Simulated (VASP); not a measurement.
**Native point defects of TlS**

Aim: formation energies of the vacancies and antisites of TlS, in the two limits of its composition. The start is a cell from a database of measured crystal structures.

Main program and level: VASP 6.6.1; PBEsol; plane waves and PAW (Tl, S), in the first sound run; inputs show where later runs differ.

Most raw output is cut from this account.

The database entry behind the starting cell is an old determination (1949), so it need not match the best structure at ambient conditions.

## Step 1: The host crystal

The structure is tetragonal, space group I4/mcm (No. 140). The conventional cell has a = 7.786 Å, b = 7.786 Å, c = 6.800 Å, α = 90.00°, β = 90.00°, γ = 90.00°. Nearest to Tl lie 8 S at 3.33 Å and 2 Tl at 3.40 Å. Tl has 4 S at 2.60 Å nearest. Nearest to S lie 2 Tl at 2.60 Å. Farther neighbours and most contacts between anions are not listed.

## Step 2: The host at zero pressure

The later steps need the crystal at this functional's own lattice; a raised cutoff keeps the stress reliable while the cell changes.

File INCAR:

```
SYSTEM = TlS
PREC = Accurate
ENCUT = 350
EDIFF = 1E-06
NELM = 120
ISMEAR = 0
SIGMA = 0.05
LREAL = .FALSE.
ALGO = Normal
GGA = PS
NBANDS = 26
LORBIT = 11
LWAVE = .FALSE.
LCHARG = .FALSE.
KPAR = 8
IBRION = 2
NSW = 40
ISIF = 3
EDIFFG = -0.02
POTIM = 0.4
```

File POSCAR:

```
TlS
1.0
   -3.8930000000      3.8930000000      3.4000000000
    3.8930000000     -3.8930000000      3.4000000000
    3.8930000000      3.8930000000     -3.4000000000
Tl S
4 4
Direct
    0.7500000000      0.7500000000      0.0000000000
    0.2500000000      0.2500000000      0.0000000000
    0.2500000000      0.7500000000      0.5000000000
    0.7500000000      0.2500000000      0.5000000000
    0.8210000000      0.6790000000      0.5000000000
    0.3210000000      0.8210000000      0.1420000000
    0.1790000000      0.3210000000      0.5000000000
    0.6790000000      0.1790000000      0.8580000000
```

File KPOINTS:

```
Automatic mesh
0
Gamma
4 4 4
0 0 0
```

The projector-augmented-wave data sets are Tl and S (PBE family, release 64).

On the command line:

```console
$ mpirun -np 8 vasp_std
```

Elapsed: 53 s, on 8 MPI ranks of AMD EPYC 7R43, shared host; peak memory 2.2 GiB; 7 min of CPU time.

The gap is read on the k-mesh alone, so it is an upper bound where the band edges lie off the mesh. The PAW data sets were made with PBE, which is usual practice but a small mismatch for other functionals. The data set Tl keeps the semicore shell frozen, which is cheaper and a little less accurate. The run keeps the 16 symmetry operations of its start, so it cannot find a distortion of lower symmetry.

Step by step:

```csv
step,energy less that of the first step (eV),largest force (eV/Å),pressure (GPa),volume (Å³)
1,0.0000,0.1243,-0.01,206.11
2,-0.0064,0.0761,-0.19,206.07
3,-0.0111,0.0035,-0.49,205.99
4,-0.0150,0.0384,-0.10,203.98
5,-0.0152,0.0511,0.03,203.37
6,-0.0152,0.0503,0.01,203.43
7,-0.0156,0.0364,0.00,203.24
8,-0.0162,0.0057,-0.02,202.67
```

```
conventional cell, symmetrised  before  after  change
                         a (Å)   7.786  7.684  -1.3 %
                         b (Å)   7.786  7.684  -1.3 %
                         c (Å)   6.800  6.865  +1.0 %
              volume (Å³/atom)   25.76  25.33  -1.7 %
```

The atoms that moved most (Å, as changes of fractional coordinates times the final cell):

```csv
atom,dx,dy,dz,length
S7,-0.020,0.020,0.000,0.028
S5,0.020,-0.020,0.000,0.028
S6,-0.020,-0.020,0.000,0.028
S8,0.020,0.020,0.000,0.028
```

Final coordinates:

```xyz
8
Lattice="-3.8420 3.8420 3.4325 3.8420 -3.8420 3.4325 3.8420 3.8420 -3.4325" Properties=species:S:1:pos:R:3 pbc="T T T"
Tl    0.0000    0.0000    5.1488
Tl    0.0000    0.0000    1.7163
Tl    3.8420    0.0000    1.7163
Tl    0.0000    3.8420    1.7163
S     1.3951    2.4469    3.4325
S     2.4469   -1.3951    3.4325
S     2.4469    1.3951    0.0000
S     1.3951    5.2370    0.0000
```

Numbers from this step:

| Quantity | Value |
| --- | --- |
| electronic cycles | 57 |
| electrons | 36 |
| free energy (TOTEN) | -29.47 eV |
| Fermi energy | 4.098 eV |
| metallic | no |
| gap on the k-mesh | 0.2645 eV |
| least direct gap on the k-mesh | 0.7032 eV |

The run ended after 8 ionic steps, 0.016 eV below its first step, once forces and stress met EDIFFG = -0.02.

## Step 3: The perfect supercell

System of this step: TlS. Symmetry: I4/mcm, No. 140, tetragonal system. The conventional cell has a = 7.684 Å, b = 7.684 Å, c = 6.865 Å, α = 90.00°, β = 90.00°, γ = 90.00°. Tl has 8 S at 3.30 Å and 2 Tl at 3.43 Å nearest. Nearest to Tl lie 4 S at 2.61 Å. Nearest to S lie 6 Tl at 2.61 to 3.30 Å. Farther neighbours and most contacts between anions are not listed.

The same cell, mesh and cutoff without the defect give the energy to subtract and, in a gapped host, the band edges to count from, so that most errors cancel.

File INCAR:

```
SYSTEM = TlS
PREC = Normal
ENCUT = 300
EDIFF = 1E-05
NELM = 120
ISMEAR = 1
SIGMA = 0.2
LREAL = Auto
ALGO = Fast
GGA = PS
LORBIT = 11
LWAVE = .FALSE.
LCHARG = .FALSE.
KPAR = 4
NCORE = 2
```

File POSCAR:

```
TlS
1.0
    7.6839636396      0.0000000000      0.0000000000
    0.0000000000      7.6839636396      0.0000000000
    0.0000000000      0.0000000000     13.7301027604
Tl S
16 16
Direct
    0.0000000000      0.0000000000      0.3750000000
    0.0000000000      0.0000000000      0.8750000000
    0.5000000000      0.5000000000      0.6250000000
    0.5000000000      0.5000000000      0.1250000000
    0.0000000000      0.0000000000      0.1250000000
    0.0000000000      0.0000000000      0.6250000000
    0.5000000000      0.5000000000      0.3750000000
    0.5000000000      0.5000000000      0.8750000000
    0.5000000000      0.0000000000      0.1250000000
    0.5000000000      0.0000000000      0.6250000000
    0.0000000000      0.5000000000      0.3750000000
    0.0000000000      0.5000000000      0.8750000000
    0.0000000000      0.5000000000      0.1250000000
    0.0000000000      0.5000000000      0.6250000000
    0.5000000000      0.0000000000      0.3750000000
    0.5000000000      0.0000000000      0.8750000000
    0.1815557650      0.3184442350      0.2500000000
    0.1815557650      0.3184442350      0.7500000000
    0.6815557650      0.8184442350      0.5000000000
    0.6815557650      0.8184442350      0.0000000000
    0.3184442350      0.8184442350      0.2500000000
    0.3184442350      0.8184442350      0.7500000000
    0.8184442350      0.3184442350      0.5000000000
    0.8184442350      0.3184442350      0.0000000000
    0.3184442350      0.1815557650      0.0000000000
    0.3184442350      0.1815557650      0.5000000000
    0.8184442350      0.6815557650      0.2500000000
    0.8184442350      0.6815557650      0.7500000000
    0.1815557650      0.6815557650      0.0000000000
    0.1815557650      0.6815557650      0.5000000000
    0.6815557650      0.1815557650      0.2500000000
    0.6815557650      0.1815557650      0.7500000000
```

File KPOINTS:

```
Automatic mesh
0
Monkhorst-Pack
3 3 2
0 0 0
```

On the command line:

```console
$ mpirun -np 8 vasp_std
```

It took 17 s on 8 MPI ranks; peak memory 1.6 GiB; 2.2 min of CPU time.

This step gave:

| Quantity | Value |
| --- | --- |
| electronic cycles | 15 |
| electrons | 144 |
| free energy (TOTEN) | -117.8998 eV |
| energy at zero smearing | -117.9014 eV |
| Fermi energy | 4.011 eV |

A spacing of under 0.3 eV between levels on this mesh is not given as a gap, since the run was smeared as a metal.

The host is treated as a metal, as its relaxation found a gap under 0.3 eV or none, and only the neutral defect is run.

## Step 4: Relaxing the atoms

This step: PBEsol; plane waves and PAW (S) (VASP 6.6.1).

System of this step: S8. The cell holds 8 atoms: 8 S. Its edges and angles: a = 14.000 Å, b = 14.500 Å, c = 11.000 Å, α = 90.0°, β = 90.0°, γ = 90.0°. Vacuum lies along a, b and c.

The reference for S is the S8 molecule, relaxed in a box at the cutoff of the large cell.

File INCAR:

```
SYSTEM = S
PREC = Normal
ENCUT = 300
EDIFF = 1E-05
NELM = 120
ISMEAR = 0
SIGMA = 0.01
LREAL = Auto
ALGO = Fast
GGA = PS
NBANDS = 32
LORBIT = 11
LWAVE = .FALSE.
LCHARG = .FALSE.
NCORE = 8
IBRION = 2
NSW = 30
ISIF = 2
EDIFFG = -0.03
POTIM = 0.4
MAXMIX = 40
ISYM = 0
```

File POSCAR:

```
S
1.0
   14.0000000000      0.0000000000      0.0000000000
    0.0000000000     14.5000000000      0.0000000000
    0.0000000000      0.0000000000     11.0000000000
S
8
Direct
    0.6692857100      0.5000000000      0.5454545500
    0.6197030800      0.6155753800      0.4545454500
    0.5000000000      0.6634482800      0.5454545500
    0.3802969200      0.6155753800      0.4545454500
    0.3307142900      0.5000000000      0.5454545500
    0.3802969200      0.3844246200      0.4545454500
    0.5000000000      0.3365517200      0.5454545500
    0.6197030800      0.3844246200      0.4545454500
```

File KPOINTS:

```
Automatic mesh
0
Gamma
1 1 1
0 0 0
```

Potentials, in the order of the species: S (PBE family, release 64).

On the command line:

```console
$ mpirun -np 8 vasp_gam
```

The job ended after 7.4 s (8 MPI ranks; peak memory 1 GiB; 53 s of CPU time).

The steps of the relaxation:

| step | energy less that of the first step (eV) | largest force (eV/Å) |
| --- | --- | --- |
| 1 | 0.0000 | 0.4915 |
| 2 | -0.0365 | 0.0091 |

The atoms that moved most (Å):

```
atom      dx      dy      dz  length
  S7   0.000   0.007  -0.018   0.019
  S3   0.000  -0.007  -0.018   0.019
  S4   0.005  -0.005   0.017   0.019
  S6   0.005   0.005   0.017   0.019
  S2  -0.005  -0.005   0.017   0.019
  S8  -0.005   0.005   0.017   0.019
  S5   0.007   0.000  -0.017   0.018
  S1  -0.007   0.000  -0.017   0.018
```

Final coordinates:

```xyz
8
Lattice="14.0000 0.0000 0.0000 0.0000 14.5000 0.0000 0.0000 0.0000 11.0000" Properties=species:S:1:pos:R:3
S     9.3630    7.2500    5.9829
S     8.6705    8.9207    5.0173
S     7.0000    9.6127    5.9825
S     5.3295    8.9207    5.0173
S     4.6370    7.2500    5.9829
S     5.3295    5.5793    5.0173
S     7.0000    4.8873    5.9825
S     8.6705    5.5793    5.0173
```

Numbers from this step:

```
electronic cycles                                     : 34
electrons                                             : 48
free energy (TOTEN)                                   : -34.81 eV
gap between the highest filled and lowest empty level : 3.374 eV
```

The run ended after 2 ionic steps, 0.036 eV below its first step, once the forces on the free atoms met EDIFFG = -0.03.

Energy at zero smearing: -34.81027 eV.

## Step 5: Reference Tl

This step: PBEsol; plane waves and PAW (Tl) (VASP 6.6.1).

System of this step: Tl. Symmetry: P6_3/mmc, No. 194, hexagonal system. The conventional cell has a = 3.460 Å, b = 3.460 Å, c = 5.533 Å, α = 90.00°, β = 90.00°, γ = 120.00°. Tl has 12 Tl at 3.41 to 3.46 Å nearest.

The reference for Tl is its crystal, relaxed at the cutoff of the large cell.

File INCAR:

```
SYSTEM = Tl
PREC = Normal
ENCUT = 300
EDIFF = 1E-05
NELM = 120
ISMEAR = 1
SIGMA = 0.1
LREAL = Auto
ALGO = Fast
GGA = PS
NBANDS = 9
LORBIT = 11
LWAVE = .FALSE.
LCHARG = .FALSE.
KPAR = 8
IBRION = 2
NSW = 25
ISIF = 3
EDIFFG = -0.02
POTIM = 0.4
```

File POSCAR:

```
Tl
1.0
    3.4600000000      0.0000000000      0.0000000000
   -1.7300000000      2.9964478971      0.0000000000
    0.0000000000      0.0000000000      5.5325400000
Tl
2
Direct
    0.0000000000      0.0000000000      0.0000000000
    0.3333333333      0.6666666667      0.5000000000
```

File KPOINTS:

```
Automatic mesh
0
Gamma
9 9 5
0 0 0
```

The projector-augmented-wave data sets are Tl (PBE family, release 64).

On the command line:

```console
$ mpirun -np 8 vasp_std
```

It took 5.2 s on 8 MPI ranks; peak memory 0.75 GiB.

The k-mesh is coarse for a metal. The run keeps the 24 symmetry operations of its start, so it cannot find a distortion of lower symmetry.

The steps of the relaxation:

| step | energy less that of the first step (eV) | largest force (eV/Å) | pressure (GPa) | volume (Å³) |
| --- | --- | --- | --- | --- |
| 1 | 0.0000 | 0.0000 | -0.03 | 57.36 |
| 2 | -0.0016 | 0.0000 | -0.04 | 57.33 |
| 3 | -0.0058 | 0.0000 | -0.08 | 57.23 |
| 4 | -0.0093 | 0.0000 | 0.01 | 56.97 |
| 5 | -0.0096 | 0.0000 | -0.05 | 57.07 |
| 6 | -0.0097 | 0.0000 | -0.04 | 57.04 |

```csv
"conventional cell, symmetrised",before,after,change
a (Å),3.460,3.385,-2.2 %
b (Å),3.460,3.385,-2.2 %
c (Å),5.533,5.748,+3.9 %
volume (Å³/atom),28.68,28.52,-0.6 %
```

The relaxed structure:

```xyz
2
Lattice="3.3851 0.0000 0.0000 -1.6925 2.9316 0.0000 0.0000 0.0000 5.7476" Properties=species:S:1:pos:R:3 pbc="T T T"
Tl    0.0000    0.0000    0.0000
Tl    0.0000    1.9544    2.8738
```

Numbers from this step:

```yaml
electronic_cycles: 32
electrons: 6
free_energy_toten: -5.278 eV
energy_at_zero_smearing: -5.277 eV
fermi_energy: 4.423 eV
metallic: yes
```

The run ended after 6 ionic steps, 0.010 eV below its first step, once forces and stress met EDIFFG = -0.02.

Energy at zero smearing: -5.27739 eV.

## Step 6: Relaxing the defect, 31 atoms, defect Tl vacancy

This step: PBEsol; plane waves and PAW (Tl, S) (VASP 6.6.1).

System of this step: Tl15S16. The cell holds 31 atoms: 15 Tl and 16 S. Cell: a = 7.684 Å, b = 7.684 Å, c = 13.730 Å, α = 90.0°, β = 90.0°, γ = 90.0°. It derives from TlS. Nearest the centre at fractional (0.000, 0.000, 0.375): S16 at 3.30 Å, S30 at 3.30 Å, S25 at 3.30 Å, S20 at 3.30 Å, S18 at 3.30 Å, S26 at 3.30 Å, S29 at 3.30 Å, S22 at 3.30 Å.

The host is treated as a metal, since its gap is under 0.3 eV or closed. The run keeps 8 symmetry operations, which cuts the number of k-points but bars distortions that break them. The atoms relax at the host's fixed cell.

File INCAR:

```
SYSTEM = Tl15S16
PREC = Normal
ENCUT = 300
EDIFF = 1E-05
NELM = 120
ISMEAR = 1
SIGMA = 0.2
LREAL = Auto
ALGO = Fast
GGA = PS
LORBIT = 11
LWAVE = False
LCHARG = .TRUE.
KPAR = 4
NCORE = 2
IBRION = 2
NSW = 50
ISIF = 2
EDIFFG = -0.03
POTIM = 0.4
MAXMIX = 40
ISYM = 2
```

File POSCAR:

```
Tl15S16
1.0
    7.6839636396      0.0000000000      0.0000000000
    0.0000000000      7.6839636396      0.0000000000
    0.0000000000      0.0000000000     13.7301027604
Tl S
15 16
Direct
    0.0000000000      0.0000000000      0.8750000000
    0.5000000000      0.5000000000      0.6250000000
    0.5000000000      0.5000000000      0.1250000000
    0.0000000000      0.0000000000      0.1250000000
    0.0000000000      0.0000000000      0.6250000000
    0.5000000000      0.5000000000      0.3750000000
    0.5000000000      0.5000000000      0.8750000000
    0.5000000000      0.0000000000      0.1250000000
    0.5000000000      0.0000000000      0.6250000000
    0.0000000000      0.5000000000      0.3750000000
    0.0000000000      0.5000000000      0.8750000000
    0.0000000000      0.5000000000      0.1250000000
    0.0000000000      0.5000000000      0.6250000000
    0.5000000000      0.0000000000      0.3750000000
    0.5000000000      0.0000000000      0.8750000000
    0.1815557600      0.3184442400      0.2500000000
    0.1815557600      0.3184442400      0.7500000000
    0.6815557600      0.8184442400      0.5000000000
    0.6815557600      0.8184442400      0.0000000000
    0.3184442400      0.8184442400      0.2500000000
    0.3184442400      0.8184442400      0.7500000000
    0.8184442400      0.3184442400      0.5000000000
    0.8184442400      0.3184442400      0.0000000000
    0.3184442400      0.1815557600      0.0000000000
    0.3184442400      0.1815557600      0.5000000000
    0.8184442400      0.6815557600      0.2500000000
    0.8184442400      0.6815557600      0.7500000000
    0.1815557600      0.6815557600      0.0000000000
    0.1815557600      0.6815557600      0.5000000000
    0.6815557600      0.1815557600      0.2500000000
    0.6815557600      0.1815557600      0.7500000000
```

File KPOINTS:

```
Automatic mesh
0
Monkhorst-Pack
3 3 2
0 0 0
```

Potentials, in the order of the species: Tl and S (PBE family, release 64).

On the command line:

```console
$ mpirun -np 8 vasp_std
```

Run time: 2.9 min. Hardware: 8 MPI ranks; peak memory 1.7 GiB.

This run has no spin polarisation. Its electron count is odd, so without a moment it is a metal by construction. The run keeps the 8 symmetry operations of its start, so it cannot find a distortion of lower symmetry.

The steps of the relaxation:

```csv
step,energy less that of the first step (eV),largest force (eV/Å)
1,0.0000,0.4591
2,-0.0405,0.4124
3,-0.0576,0.3649
4,-0.0580,0.3547
5,-0.0854,0.3246
6,-0.1406,0.2381
7,-0.1369,0.2897
8,-0.1582,0.1871
9,-0.1936,0.1200
10,-0.2163,0.0999
11,-0.2164,0.1002
12,-0.2234,0.0743
13,-0.2256,0.0550
14,-0.2281,0.0580
15,-0.2282,0.0470
16,-0.2292,0.0256
```

The atoms that moved most (Å):

```csv
atom,dx,dy,dz,length
Tl4,0.000,0.000,0.451,0.451
Tl5,0.000,0.000,-0.451,0.451
S20,0.052,-0.041,-0.019,0.069
S22,-0.041,0.052,0.019,0.069
S16,0.041,0.052,-0.019,0.069
S25,0.052,0.041,0.019,0.069
S26,-0.041,-0.052,-0.019,0.069
S18,-0.052,-0.041,0.019,0.069
```

Final coordinates:

```
Tl S
1.0
     7.68396    0.00000    0.00000
     0.00000    7.68396    0.00000
     0.00000    0.00000   13.73010
Tl S
15 16
Direct
  0.00000 0.00000 0.87500
  0.50000 0.50000 0.62619
  0.50000 0.50000 0.12381
  0.00000 0.00000 0.15782
  0.00000 0.00000 0.59218
  0.50000 0.50000 0.37500
  0.50000 0.50000 0.87500
  0.50000 0.00000 0.12378
  0.50000 0.00000 0.62622
  0.00000 0.50000 0.37500
  0.00000 0.50000 0.87500
  0.00000 0.50000 0.12378
  0.00000 0.50000 0.62622
  0.50000 0.00000 0.37500
  0.50000 0.00000 0.87500
  0.18692 0.32515 0.24858
  0.18197 0.31744 0.75066
  0.67485 0.81308 0.50142
  0.68256 0.81803 0.99934
  0.32515 0.81308 0.24858
  0.31744 0.81803 0.75066
  0.81308 0.32515 0.50142
  0.81803 0.31744 0.99934
  0.31744 0.18197 0.99934
  0.32515 0.18692 0.50142
  0.81308 0.67485 0.24858
  0.81803 0.68256 0.75066
  0.18197 0.68256 0.99934
  0.18692 0.67485 0.50142
  0.67485 0.18692 0.24858
  0.68256 0.18197 0.75066
```

Numbers from this step:

| Item | Value |
| --- | --- |
| electronic cycles | 171 |
| electrons | 141 |
| free energy (TOTEN) | -113.9711 eV |
| energy at zero smearing | -113.9611 eV |
| Fermi energy | 2.987 eV |

Valence density in the ac plane at fractional y = 0.000, through the centre, with atoms of Tl within 0.45 Å of it. It is the smooth field of the valence electrons, not physical close to the nuclei.

Values in e/Å³, 13 rows by 16 columns, each cell a mean:
```
0.12 0.11 0.08 0.07 0.09 0.13 0.15 0.14 0.13 0.15 0.14 0.11 0.07 0.07 0.10 0.12
0.09 0.14 0.13 0.06 0.06 0.11 0.14 0.07 0.04 0.12 0.13 0.07 0.05 0.10 0.15 0.11
0.12 0.11 0.08 0.07 0.09 0.13 0.15 0.14 0.13 0.15 0.14 0.10 0.07 0.07 0.10 0.12
0.05 0.05 0.04 0.06 0.10 0.14 0.14 0.13 0.13 0.14 0.14 0.12 0.08 0.05 0.04 0.05
0.13 0.14 0.10 0.05 0.06 0.11 0.14 0.08 0.05 0.13 0.13 0.07 0.05 0.07 0.13 0.14
0.10 0.14 0.13 0.07 0.07 0.11 0.15 0.13 0.11 0.15 0.13 0.08 0.07 0.10 0.15 0.12
0.08 0.07 0.05 0.06 0.10 0.13 0.13 0.12 0.12 0.13 0.13 0.11 0.07 0.05 0.06 0.07
0.01 0.01 0.01 0.02 0.05 0.10 0.15 0.11 0.09 0.14 0.13 0.07 0.03 0.01 0.01 0.01
0.00 0.01 0.01 0.02 0.05 0.10 0.15 0.10 0.08 0.14 0.13 0.06 0.03 0.01 0.01 0.00
0.07 0.06 0.05 0.06 0.09 0.13 0.13 0.12 0.12 0.13 0.13 0.11 0.07 0.05 0.05 0.07
0.11 0.14 0.12 0.07 0.07 0.11 0.15 0.13 0.12 0.15 0.13 0.09 0.07 0.10 0.15 0.12
0.13 0.15 0.10 0.05 0.05 0.10 0.14 0.07 0.05 0.13 0.13 0.07 0.05 0.08 0.14 0.14
0.06 0.05 0.04 0.06 0.10 0.13 0.14 0.13 0.13 0.14 0.14 0.12 0.08 0.05 0.04 0.05
```
Columns run along a (7.7 Å), rows up along c (13.7 Å). Atoms in or near the plane, at fractional coordinates: Tl at (0.00, 0.87), Tl at (0.00, 0.16), Tl at (0.00, 0.59), Tl at (0.50, 0.12), Tl at (0.50, 0.63), Tl at (0.50, 0.37), Tl at (0.50, 0.87).

The run ended after 16 ionic steps, 0.229 eV below its first step, once the forces on the free atoms met EDIFFG = -0.03.

The 10 first neighbours (S and Tl) lie 3.33 Å from the site on average (3.30 to 3.43) in the perfect crystal and 3.29 Å on average after the relaxation (-1.1 %, spread from 2.98 to 3.36 Å).

## Step 7: This defect's formation energies, 31 atoms, defect vacancy, element Tl

This step: point defect, PBEsol; plane waves and PAW (VASP 6.6.1).

No new run; the numbers come from the runs before.

Numbers from this step:

```yaml
formation_energy_of_the_neutral_defect: 1.302 eV
host_formation_enthalpy: -0.1894 eV/atom
```

Formation energy:

| formation energy (eV) | largest move (Å) |
| --- | --- |
| 1.302 | 0.4506 |

The formation energy is the energy of the relaxed defect cell less that of the perfect cell, with each removed atom booked to its reference and each added atom taken from it.

References, in eV an atom: S -4.351 (S8 molecule) and Tl -2.639 (crystal P6_3/mmc). They were run at the supercell's cutoff and functional, without U, and count each element from its own phase.

(Part 1 of 2 ends here.)

[Lines on the potential files, build, host, timing and source positions are cut from VASP's logs without a mark.]

[Logs are printed without paths, hosts, clocks, repeated set-up lines and the standing remarks that a program may print on its own settings, such as how far it seeks lower states.]

[Hosts, paths, dates, database ids (printed as entryN), source tags and the programs' standing remarks are cut or masked in the printed files.]

[Runs that stopped without an error message from VASP are left out.]

[In band tables of VASP the shares of atoms and orbitals are scaled to a sum of 1 inside the atoms' spheres.]
